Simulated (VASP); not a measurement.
# RbIO3 (R3m) in VASP: a series of runs

One crystal, RbIO3, is run at these levels: LDA; tasks: single point.

Everything below comes from runs of VASP 6.6.1. Logs are shortened: lines on timing, memory, paths and dates and some standing lists are left out, and cuts for length are marked.

## Step 1: The structure

Symmetry: R3m, No. 160, trigonal system. Conventional cell: a = 5.842 Å, b = 5.842 Å, c = 9.370 Å, α = 90.00°, β = 90.00°, γ = 120.00°. Around Rb (site symmetry 3m) lie 9 O at 2.96 to 3.32 Å. I (site symmetry 3m) has 3 O at 1.79 Å as nearest neighbours. O (site symmetry m) is surrounded by 1 I at 1.79 Å.

The cell comes from a database or a generator and needn't be the stable form of this composition.

## Step 2: Single point, LDA

INCAR

```
ALGO = Normal ; EDIFF = 1E-7
ENCUT = 520 ; GGA = CA
ISIF = 2 ; ISMEAR = 0
LASPH = True ; LCHARG = False
LREAL = False ; LWAVE = False
NBANDS = 25 ; NELM = 100
PREC = Accurate ; SIGMA = 0.05
```

KPOINTS

```
k-points
0
Gamma
  6 6 6
```

POSCAR

```
RbIO3
1.0
    2.9207895489      1.6863186323      3.1232968344
   -2.9207895489      1.6863186323      3.1232968344
    0.0000000000     -3.3726372646      3.1232968344
Rb I O
1 1 3
Direct
    0.5156429500      0.5156429500      0.5156429500
    0.0010502000      0.0010502000      0.0010502000
    0.0365325900      0.6019416700      0.0365325900
    0.0365325900      0.0365325900      0.6019416700
    0.6019416700      0.0365325900      0.0365325900
```

Potentials or basis: VASP PAW LDA potentials, release 64 (Rb_sv, I, O).

Started as:

```bash
$ cat potpaw_LDA.64/Rb_sv/POTCAR potpaw_LDA.64/I/POTCAR potpaw_LDA.64/O/POTCAR > POTCAR
$ mpirun -np 1 vasp_std > vasp.out
```

OUTCAR:

```text
EDIFF = 1E-7
   ENCUT = 520
   GGA = CA
   ISIF = 2
   ISMEAR = 0
   LASPH = True
   LREAL = False
   NELM = 100
   PREC = Accurate

 ion  position               nearest neighbor table
   1  0.516  0.516  0.516-   3 2.96   5 2.96   3 2.96   5 2.96   4 2.96   4 2.96   4 3.32   3 3.32
                             5 3.32   2 3.66   2 3.66   2 3.66   2 3.78   2 3.78   2 3.78   4 3.82
   2  0.001  0.001  0.001-   4 1.79   3 1.79   5 1.79   1 3.66   1 3.66   1 3.66   1 3.78   1 3.78
                             1 3.78   1 4.55
   3  0.037  0.602  0.037-   2 1.79   1 2.96   1 2.96   1 3.32   1 3.82
   4  0.037  0.037  0.602-   2 1.79   1 2.96   1 2.96   1 3.32   1 3.82
   5  0.602  0.037  0.037-   2 1.79   1 2.96   1 2.96   1 3.32   1 3.82

  LATTYP: Found a trigonal (rhomboedric) cell.
 ALAT       =     4.5967015603
 COS(alpha) =     0.1925085898

  Lattice vectors:

 A1 = (   2.9207895489,   1.6863186323,   3.1232968344)
 A2 = (  -2.9207895489,   1.6863186323,   3.1232968344)
 A3 = (   0.0000000000,  -3.3726372646,   3.1232968344)

Analysis of symmetry for initial positions (statically):
=====================================================================
 Subroutine PRICEL returns:
 Original cell was already a primitive cell.

 Routine SETGRP: Setting up the symmetry group for a
 trigonal (rhombohedral) supercell.

 Subroutine GETGRP returns: Found  6 space group operations
 (whereof  6 operations were pure point group operations)
 out of a pool of 12 trial point group operations.

The static configuration has the point symmetry C_3v.

Analysis of symmetry for dynamics (positions and initial velocities):
=====================================================================
 Subroutine PRICEL returns:
 Original cell was already a primitive cell.

 Routine SETGRP: Setting up the symmetry group for a
 trigonal (rhombohedral) supercell.

 Subroutine GETGRP returns: Found  6 space group operations
 (whereof  6 operations were pure point group operations)
 out of a pool of 12 trial point group operations.

The dynamic configuration has the point symmetry C_3v.

 Subroutine INISYM returns: Found  6 space group operations
 (whereof  6 operations are pure point group operations),
 and found     1 'primitive' translations

----------------------------------------------------------------------------------------

                                     Primitive cell

[... 93 lines left out ...]
   LASPH  =      T    aspherical Exc in radial PAW
   ENCUT  =  520.0 eV  38.22 Ry    6.18 a.u.   8.55  8.55  8.55*2*pi/ulx,y,z
   NELM   =    100;   NELMIN=  2; NELMDL= -5     # of ELM steps
   EDIFF  = 0.1E-06   stopping-criterion for ELM
   LREAL  =      F    real-space projection
   EDIFFG = 0.1E-05   stopping-criterion for IOM
   NSW    =      0    number of steps for IOM
   IBRION =     -1    ionic relax: 0-MD 1-quasi-New 2-CG
   NFREE  =      0    steps in history (QN), initial steepest desc. (CG)
   ISIF   =      2    stress and relaxation
   ISYM   =      2    0-nonsym 1-usesym 2-fastsym
   POTIM  = 0.5000    time-step for ionic-motion
   TEBEG  =    0.0;   TEEND  =   0.0 temperature during run
   PSTRESS=    0.0 pullay stress
   NELECT =      34.0000    total number of electrons
   NUPDOWN=      -1.0000    fix difference up-down
   EMIN   =  10.00;   EMAX   =-10.00  energy-range for DOS
   EFERMI =   0.00;   METHOD = LEGACY
   ISMEAR =     0;   SIGMA  =   0.05  broadening in eV -4-tet -1-fermi 0-gaus
   EFERMI_NEDOS =   21; number of points for ismear=-14 and -15
   IALGO  =     38    algorithm
   IMIX   =      4    mixing-type and parameters
     AMIX     =   0.40;   BMIX     =  1.00
     AMIX_MAG =   1.60;   BMIX_MAG =  1.00
  volume/ion in A,a.u.               =      18.46       124.58
  Fermi-wavevector in a.u.,A,eV,Ry     =   1.173545  2.217678 18.738043  1.377207
  Thomas-Fermi vector in A             =   2.309956
   LORBIT       =      0    0 simple, 1 ext, 2 COOP (PROOUT), +10 PAW based schemes
   GGA     = CA    functional components
   LHFCALC =     F    Hartree Fock is set to
   AEXX    =    0.0000 exact exchange contribution
   IVDW    =     0    specifies the selected vdW correction
   LEPSILON=     F    determine dielectric tensor
   LRPA    =     F    only Hartree local field effects (RPA)
 non-spin polarized calculation
 Gauss-broadening in eV      SIGMA  =   0.05
  energy-cutoff  :      520.00
  volume of cell :       92.30
 maximum number of plane-waves:      2519
 NGX is ok and might be reduce to    36
   NGX = 17   NGY = 17   NGZ = 17

 number of electron      34.0000013 magnetization

 Free energy of the ion-electron system (eV)
  ---------------------------------------------------
  ext. energy  EPLUGINS =         0.00000000
  ---------------------------------------------------
  free energy    TOTEN  =       -24.46038731 eV

  energy without entropy =      -24.46038731  energy(sigma->0) =      -24.46038731

 E-fermi :   1.2863     XC(G=0):  -9.6017

 val. band max:        1.0289376784   @ k =   0.5000   0.5000   0.5000
 cond. band min:       3.6039739707   @ k =   0.5000   0.5000   0.5000
 fundamental gap:      2.5750362923
 Fermi energy:         1.2863044523

 k-point     1 :       0.0000    0.0000    0.0000
  band No.  band energies     occupation
      1     -22.7878      2.00000
      2     -18.9256      2.00000
      3     -15.3179      2.00000
      4     -15.3179      2.00000
      5      -7.9583      2.00000
      6      -7.1367      2.00000
[... 661 lines left out ...]
     24      11.2729      0.00000
     25      11.7580      0.00000

 [... further k-points ...]
[... 5 lines left out ...]
  --------------------------------------------------------------------------------------
  -------------------------------------------------------------------------------------
  Total        3.9327169      3.9327169     -4.9106532      0.0000000      0.0000000     -0.0000000
  in kB       68.2651191     68.2651191    -85.2403900      0.0000000      0.0000000     -0.0000000
  external PRESSURE =      17.0966161 kB  Pullay stress =       0.0000000 kB

 VOLUME and BASIS-vectors are now :
 -----------------------------------------------------------------------------
  energy-cutoff  :      520.00
  volume of cell :       92.30
      direct lattice vectors                 reciprocal lattice vectors
     2.920789549  1.686318632  3.123296834     0.171186589  0.098834623  0.106724833
    -2.920789549  1.686318632  3.123296834    -0.171186589  0.098834623  0.106724833
     0.000000000 -3.372637265  3.123296834     0.000000000 -0.197669246  0.106724833

 POSITION                                       TOTAL-FORCE (eV/Angst)
 -----------------------------------------------------------------------------------
      0.00000      0.00000      4.83152         0.000000      0.000000     -0.230113
      0.00000      0.00000      0.00984         0.000000      0.000000     -0.861450
     -1.65144      0.95346      2.10825         1.552595     -0.896391      0.363854
      0.00000     -1.90692      2.10825         0.000000      1.792782      0.363854
      1.65144      0.95346      2.10825        -1.552595     -0.896391      0.363854
 -----------------------------------------------------------------------------------
    total drift:                               -0.000000      0.000000      0.000147

  FREE ENERGIE OF THE ION-ELECTRON SYSTEM (eV)
  ---------------------------------------------------
  free  energy   TOTEN  =       -24.4603873104 eV

  energy  without entropy=      -24.4603873104  energy(sigma->0) =      -24.46038731
```

stdout:

```text
POSCAR found type information on POSCAR RbI O
 POSCAR found :  3 types and       5 ions
 scaLAPACK will be used
 LDA part: xc-table for (Slater(with rela. corr.)+CA(PZ))
 , standard interpolation
 POSCAR, INCAR and KPOINTS ok, starting setup
 FFT: planning ... GRIDC
 FFT: planning ... GRID_SOFT
 FFT: planning ... GRID
 WAVECAR not read
 entering main loop
```

Run time: 58 s. Hardware: 1 thread of Intel Xeon Platinum 8488C (Sapphire Rapids), shared host; peak memory 0.21 GiB.

Results:

```yaml
Free_energy: -24.4604 eV
Pressure: 1.7 GPa
Largest_force: 1.829 eV/Å
Band_gap_on_the_k_mesh: 2.58 eV, direct
```

Forces on the atoms (eV/Å):
```
Rb   0.000  0.000 -0.230
I    0.000  0.000 -0.861
O    1.553 -0.896  0.364
O    0.000  1.793  0.364
O   -1.553 -0.896  0.364
```

Caveat: spin-orbit coupling is left out, which moves the levels of the heavy elements; forces of over 1 eV/Å show positions far from the minimum, so gaps and moduli don't describe the material at rest. A k mesh can miss the band edges.

## Step 3: Single point, LDA

INCAR

```
PREC     = Accurate       # precision mode
ENCUT    = 520            # plane-wave cutoff, eV
EDIFF    = 1E-6           # SCF threshold, eV
ISMEAR   = 0              # smearing method
SIGMA    = 0.05           # smearing width, eV
LREAL    = F              # projectors in reciprocal space
LASPH    = T              # aspherical terms in the spheres
NELM     = 100            # most SCF steps
ALGO     = Normal         # electronic algorithm
ISIF     = 2              # what is computed and relaxed
LWAVE    = F              # write WAVECAR
LCHARG   = T              # write CHGCAR
LELF     = T              # ELF
LVHAR    = T            
NBANDS   = 25             # bands
```

KPOINTS

```
Automatic mesh
0
Gamma
  6 6 6
```

POSCAR, as its differences from that of step 2:

```diff
@@ -2,5 +2,5 @@
 1.0
-    2.9207895489      1.6863186323      3.1232968344
-   -2.9207895489      1.6863186323      3.1232968344
-    0.0000000000     -3.3726372646      3.1232968344
+    3.4338768910      1.9825497474      2.2596665190
+   -3.4338768910      1.9825497474      2.2596665190
+    0.0000000000     -3.9650994947      2.2596665190
 Rb I O
```

Potentials or basis: VASP PAW LDA potentials, release 64 (Rb_sv, I, O).

Started as:

```bash
$ cat potpaw_LDA.64/Rb_sv/POTCAR potpaw_LDA.64/I/POTCAR potpaw_LDA.64/O/POTCAR > POTCAR
$ mpirun -np 1 vasp_std > vasp.out
```

It took 55 s on 1 thread of Intel Xeon Platinum 8488C (Sapphire Rapids), shared host; peak memory 0.21 GiB.

It converged, with:

| Quantity | Value |
| --- | --- |
| Free energy | -24.6097 eV |
| Pressure | -6.3 GPa |
| Largest force | 1.542 eV/Å |
| Band gap on the k mesh | 2.64 eV, direct |

Forces in eV/Å, atoms in the order of the input:
```
Rb   0.000  0.000 -0.233
I    0.000  0.000  0.277
O   -1.335  0.771 -0.015
O    0.000 -1.542 -0.015
O    1.335  0.771 -0.015
```

Stress tensor (GPa, compression positive):
```
-11.42   0.00   0.00
  0.00 -11.42   0.00
  0.00   0.00   4.07
```

Levels at points of the mesh, in eV from the valence-band top:
```
           k point  band 14  band 15  band 16  band 17  band 18  band 19  band 20  band 21
(0.00, 0.00, 0.00)    -1.24    -0.89    -0.89    -0.73     4.45     6.20     6.68     6.68
(0.50, 0.00, 0.00)    -1.45    -1.19    -0.99    -0.53     3.44     5.28     6.34     7.27
(0.50, 0.50, 0.00)    -1.40    -1.14    -0.47    -0.38     3.09     3.44     5.45     8.13
(0.50, 0.50, 0.50)    -0.84    -0.84    -0.26    -0.01     2.82     2.86     2.86     8.96
```

Caveat: spin-orbit coupling is left out, which moves the levels of the heavy elements; forces of over 1 eV/Å show positions far from the minimum, so gaps and moduli don't describe the material at rest. A k mesh can miss the band edges.

## Step 4: Single point, LDA

INCAR

```
SYSTEM = RbIO3
PREC = Accurate ; ENCUT = 520
EDIFF = 1E-7 ; ISMEAR = 0
SIGMA = 0.05 ; LREAL = .False.
LASPH = .True. ; NELM = 100
ALGO = Normal ; ISIF = 2
LWAVE = .False. ; LCHARG = .False.
NBANDS = 25
```

KPOINTS

```
regular mesh
0
Gamma
  6 6 6
  0 0 0
```

POSCAR, as its differences from that of step 3:

```diff
@@ -2,5 +2,5 @@
 1.0
-    3.4338768910      1.9825497474      2.2596665190
-   -3.4338768910      1.9825497474      2.2596665190
-    0.0000000000     -3.9650994947      2.2596665190
+    3.1363049516      1.8107465080      2.7088017762
+   -3.1363049516      1.8107465080      2.7088017762
+    0.0000000000     -3.6214930161      2.7088017762
 Rb I O
```

Started as:

```bash
$ cat potpaw_LDA.64/Rb_sv/POTCAR potpaw_LDA.64/I/POTCAR potpaw_LDA.64/O/POTCAR > POTCAR
$ mpirun -np 1 vasp_std > vasp.out
```

Run time: 52 s. Hardware: 1 thread of Intel Xeon Platinum 8488C (Sapphire Rapids), shared host; peak memory 0.22 GiB.

Results (log left out):

| Item | Value |
| --- | --- |
| Free energy | -25.2089 eV |
| Pressure | -1.6 GPa |
| Largest force | 0.531 eV/Å |
| Band gap on the k mesh | 2.70 eV, direct |

Forces in eV/Å, atoms in the order of the input:
```
Rb   0.000  0.000 -0.074
I    0.000  0.000  0.294
O    0.455 -0.263 -0.073
O    0.000  0.526 -0.073
O   -0.455 -0.263 -0.073
```

Stress tensor (GPa, compression positive):
```
-0.63  0.00  0.00
 0.00 -0.63  0.00
 0.00  0.00 -3.55
```

Levels at points of the mesh, in eV from the valence-band top:
```tsv
k point	band 13	band 14	band 15	band 16	band 17	band 18	band 19	band 20	band 21	band 22
(0.00, 0.00, 0.00)	-1.61	-1.32	-1.13	-1.13	-0.98	5.36	6.70	6.70	7.13	7.13
(0.50, 0.00, 0.00)	-1.88	-1.39	-1.25	-1.08	-1.06	4.23	6.23	6.95	7.52	7.92
(0.50, 0.50, 0.00)	-2.14	-1.29	-1.25	-0.64	-0.49	3.36	4.15	6.36	8.21	8.30
(0.50, 0.50, 0.50)	-2.30	-0.90	-0.90	-0.52	0.00	2.70	2.70	4.45	8.72	9.54
```

Caveat: spin-orbit coupling is left out, which moves the levels of the heavy elements. A k mesh can miss the band edges.

## Step 5: Single point, LDA

INCAR

```
SYSTEM = RbIO3
PREC = Accurate
ENCUT = 520
EDIFF = 1E-6
ISMEAR = 0
SIGMA = 0.05
LREAL = .FALSE.
LASPH = .TRUE.
NELM = 100
ALGO = Normal
ISIF = 2
LWAVE = .FALSE.
LCHARG = .FALSE.
NBANDS = 25
```

KPOINTS

```
Automatic mesh
0
G
  6 6 6
  0 0 0
```

POSCAR, as its differences from that of step 4:

```diff
@@ -2,5 +2,5 @@
 1.0
-    3.1363049516      1.8107465080      2.7088017762
-   -3.1363049516      1.8107465080      2.7088017762
-    0.0000000000     -3.6214930161      2.7088017762
+    2.9997677703      1.7319167297      2.9610007918
+   -2.9997677703      1.7319167297      2.9610007918
+    0.0000000000     -3.4638334593      2.9610007918
 Rb I O
```

Potentials or basis: VASP PAW LDA potentials, release 64 (Rb_sv, I, O).

Started as:

```bash
$ cat potpaw_LDA.64/Rb_sv/POTCAR potpaw_LDA.64/I/POTCAR potpaw_LDA.64/O/POTCAR > POTCAR
$ mpirun -np 1 vasp_std > vasp.out
```

OUTCAR:

```text
SYSTEM = RbIO3
   PREC = Accurate
   ENCUT = 520
   EDIFF = 1E-6
   ISMEAR = 0
   LREAL = .FALSE.
   LASPH = .TRUE.
   NELM = 100
   ISIF = 2

 ion  position               nearest neighbor table
   1  0.516  0.516  0.516-   3 3.03   5 3.03   3 3.03   5 3.03   4 3.03   4 3.03   3 3.24   5 3.24
                             4 3.24   5 3.66   3 3.66   4 3.66   2 3.72   2 3.72   2 3.72   2 3.82
   2  0.001  0.001  0.001-   4 1.79   3 1.79   5 1.79   1 3.72   1 3.72   1 3.72   1 3.82   1 3.82
                             1 3.82   1 4.31   1 4.57
[... 882 lines left out ...]
  -------------------------------------------------------------------------------------
  Total        2.3826560      2.3826560     -3.7600339      0.0000000     -0.0000000      0.0000000
  in kB       41.3587600     41.3587600    -65.2676431      0.0000000     -0.0000000      0.0000000
  external PRESSURE =       5.8166256 kB  Pullay stress =       0.0000000 kB

 VOLUME and BASIS-vectors are now :
 -----------------------------------------------------------------------------
  energy-cutoff  :      520.00
  volume of cell :       92.30
      direct lattice vectors                 reciprocal lattice vectors
     2.999767770  1.731916730  2.961000792     0.166679569  0.096232494  0.112574551
    -2.999767770  1.731916730  2.961000792    -0.166679569  0.096232494  0.112574551
     0.000000000 -3.463833459  2.961000792     0.000000000 -0.192464988  0.112574551

 POSITION                                       TOTAL-FORCE (eV/Angst)
 -----------------------------------------------------------------------------------
      0.00000      0.00000      4.58046         0.000000     -0.000000     -0.165965
      0.00000      0.00000      0.00933         0.000000     -0.000000     -0.242481
     -1.69610      0.97924      1.99870         1.194376     -0.689573      0.136149
      0.00000     -1.95848      1.99870         0.000000      1.379146      0.136149
      1.69610      0.97924      1.99870        -1.194376     -0.689573      0.136149
 -----------------------------------------------------------------------------------
    total drift:                               -0.000000      0.000001     -0.000657

  FREE ENERGIE OF THE ION-ELECTRON SYSTEM (eV)
  ---------------------------------------------------
  free  energy   TOTEN  =       -24.8599547664 eV

  energy  without entropy=      -24.8599547664  energy(sigma->0) =      -24.85995477
```

OSZICAR:

```text
N       E                     dE             d eps       ncg     rms          rms(c)
DAV:   1     0.193523160045E+03    0.19352E+03   -0.16604E+04  1600   0.122E+03
DAV:   2    -0.185362884629E+02   -0.21206E+03   -0.20556E+03  2077   0.266E+02
DAV:   3    -0.310895648946E+02   -0.12553E+02   -0.12487E+02  2264   0.665E+01
DAV:   4    -0.313973839792E+02   -0.30782E+00   -0.30761E+00  2477   0.769E+00
DAV:   5    -0.314011280526E+02   -0.37441E-02   -0.37438E-02  2109   0.723E-01    0.346E+01
DAV:   6    -0.250764750857E+02    0.63247E+01   -0.23474E+01  1740   0.304E+01    0.150E+01
DAV:   7    -0.249484468291E+02    0.12803E+00   -0.23790E+00  2027   0.887E+00    0.126E+01
DAV:   8    -0.248888992961E+02    0.59548E-01   -0.11365E-01  2038   0.219E+00    0.827E+00
DAV:   9    -0.248616557159E+02    0.27244E-01   -0.36557E-02  2018   0.142E+00    0.125E+00
DAV:  10    -0.248601110086E+02    0.15447E-02   -0.80992E-03  2006   0.536E-01    0.131E+00
DAV:  11    -0.248599814352E+02    0.12957E-03   -0.13197E-03  1942   0.199E-01    0.562E-01
DAV:  12    -0.248600052430E+02   -0.23808E-04   -0.26115E-04  2023   0.987E-02    0.236E-01
DAV:  13    -0.248599545703E+02    0.50673E-04   -0.10028E-04  1914   0.660E-02    0.750E-02
DAV:  14    -0.248599554587E+02   -0.88837E-06   -0.13176E-05  2031   0.184E-02    0.171E-02
DAV:  15    -0.248599547664E+02    0.69222E-06   -0.25661E-06  1577   0.981E-03
   1 F= -.24859955E+02 E0= -.24859955E+02  d E =-.225952E-16
```

Wall time 52 s (1 thread of Intel Xeon Platinum 8488C (Sapphire Rapids), shared host); peak memory 0.22 GiB.

Results:

```
Free energy            : -24.8600 eV
Pressure               : 0.6 GPa
Largest force          : 1.386 eV/Å
Band gap on the k mesh : 2.66 eV, direct
```

Forces in eV/Å, atoms in the order of the input:
```
Rb   0.000  0.000 -0.166
I    0.000  0.000 -0.242
O    1.194 -0.690  0.136
O    0.000  1.379  0.136
O   -1.194 -0.690  0.136
```

Levels at points of the mesh, in eV from the valence-band top:
```
           k point  band 14  band 15  band 16  band 17  band 18  band 19  band 20  band 21
(0.00, 0.00, 0.00)    -1.39    -0.57    -0.57    -0.50     5.64     6.37     6.37     7.23
(0.50, 0.00, 0.00)    -1.12    -1.02    -0.75    -0.65     4.15     5.87     7.62     8.11
(0.50, 0.50, 0.00)    -0.99    -0.80    -0.45    -0.30     3.28     4.24     7.09     8.34
(0.50, 0.50, 0.50)    -0.48    -0.48    -0.22     0.00     2.66     2.66     5.37     8.79
```

Caveat: spin-orbit coupling is left out, which moves the levels of the heavy elements; forces of over 1 eV/Å show positions far from the minimum, so gaps and moduli don't describe the material at rest. A k mesh can miss the band edges.
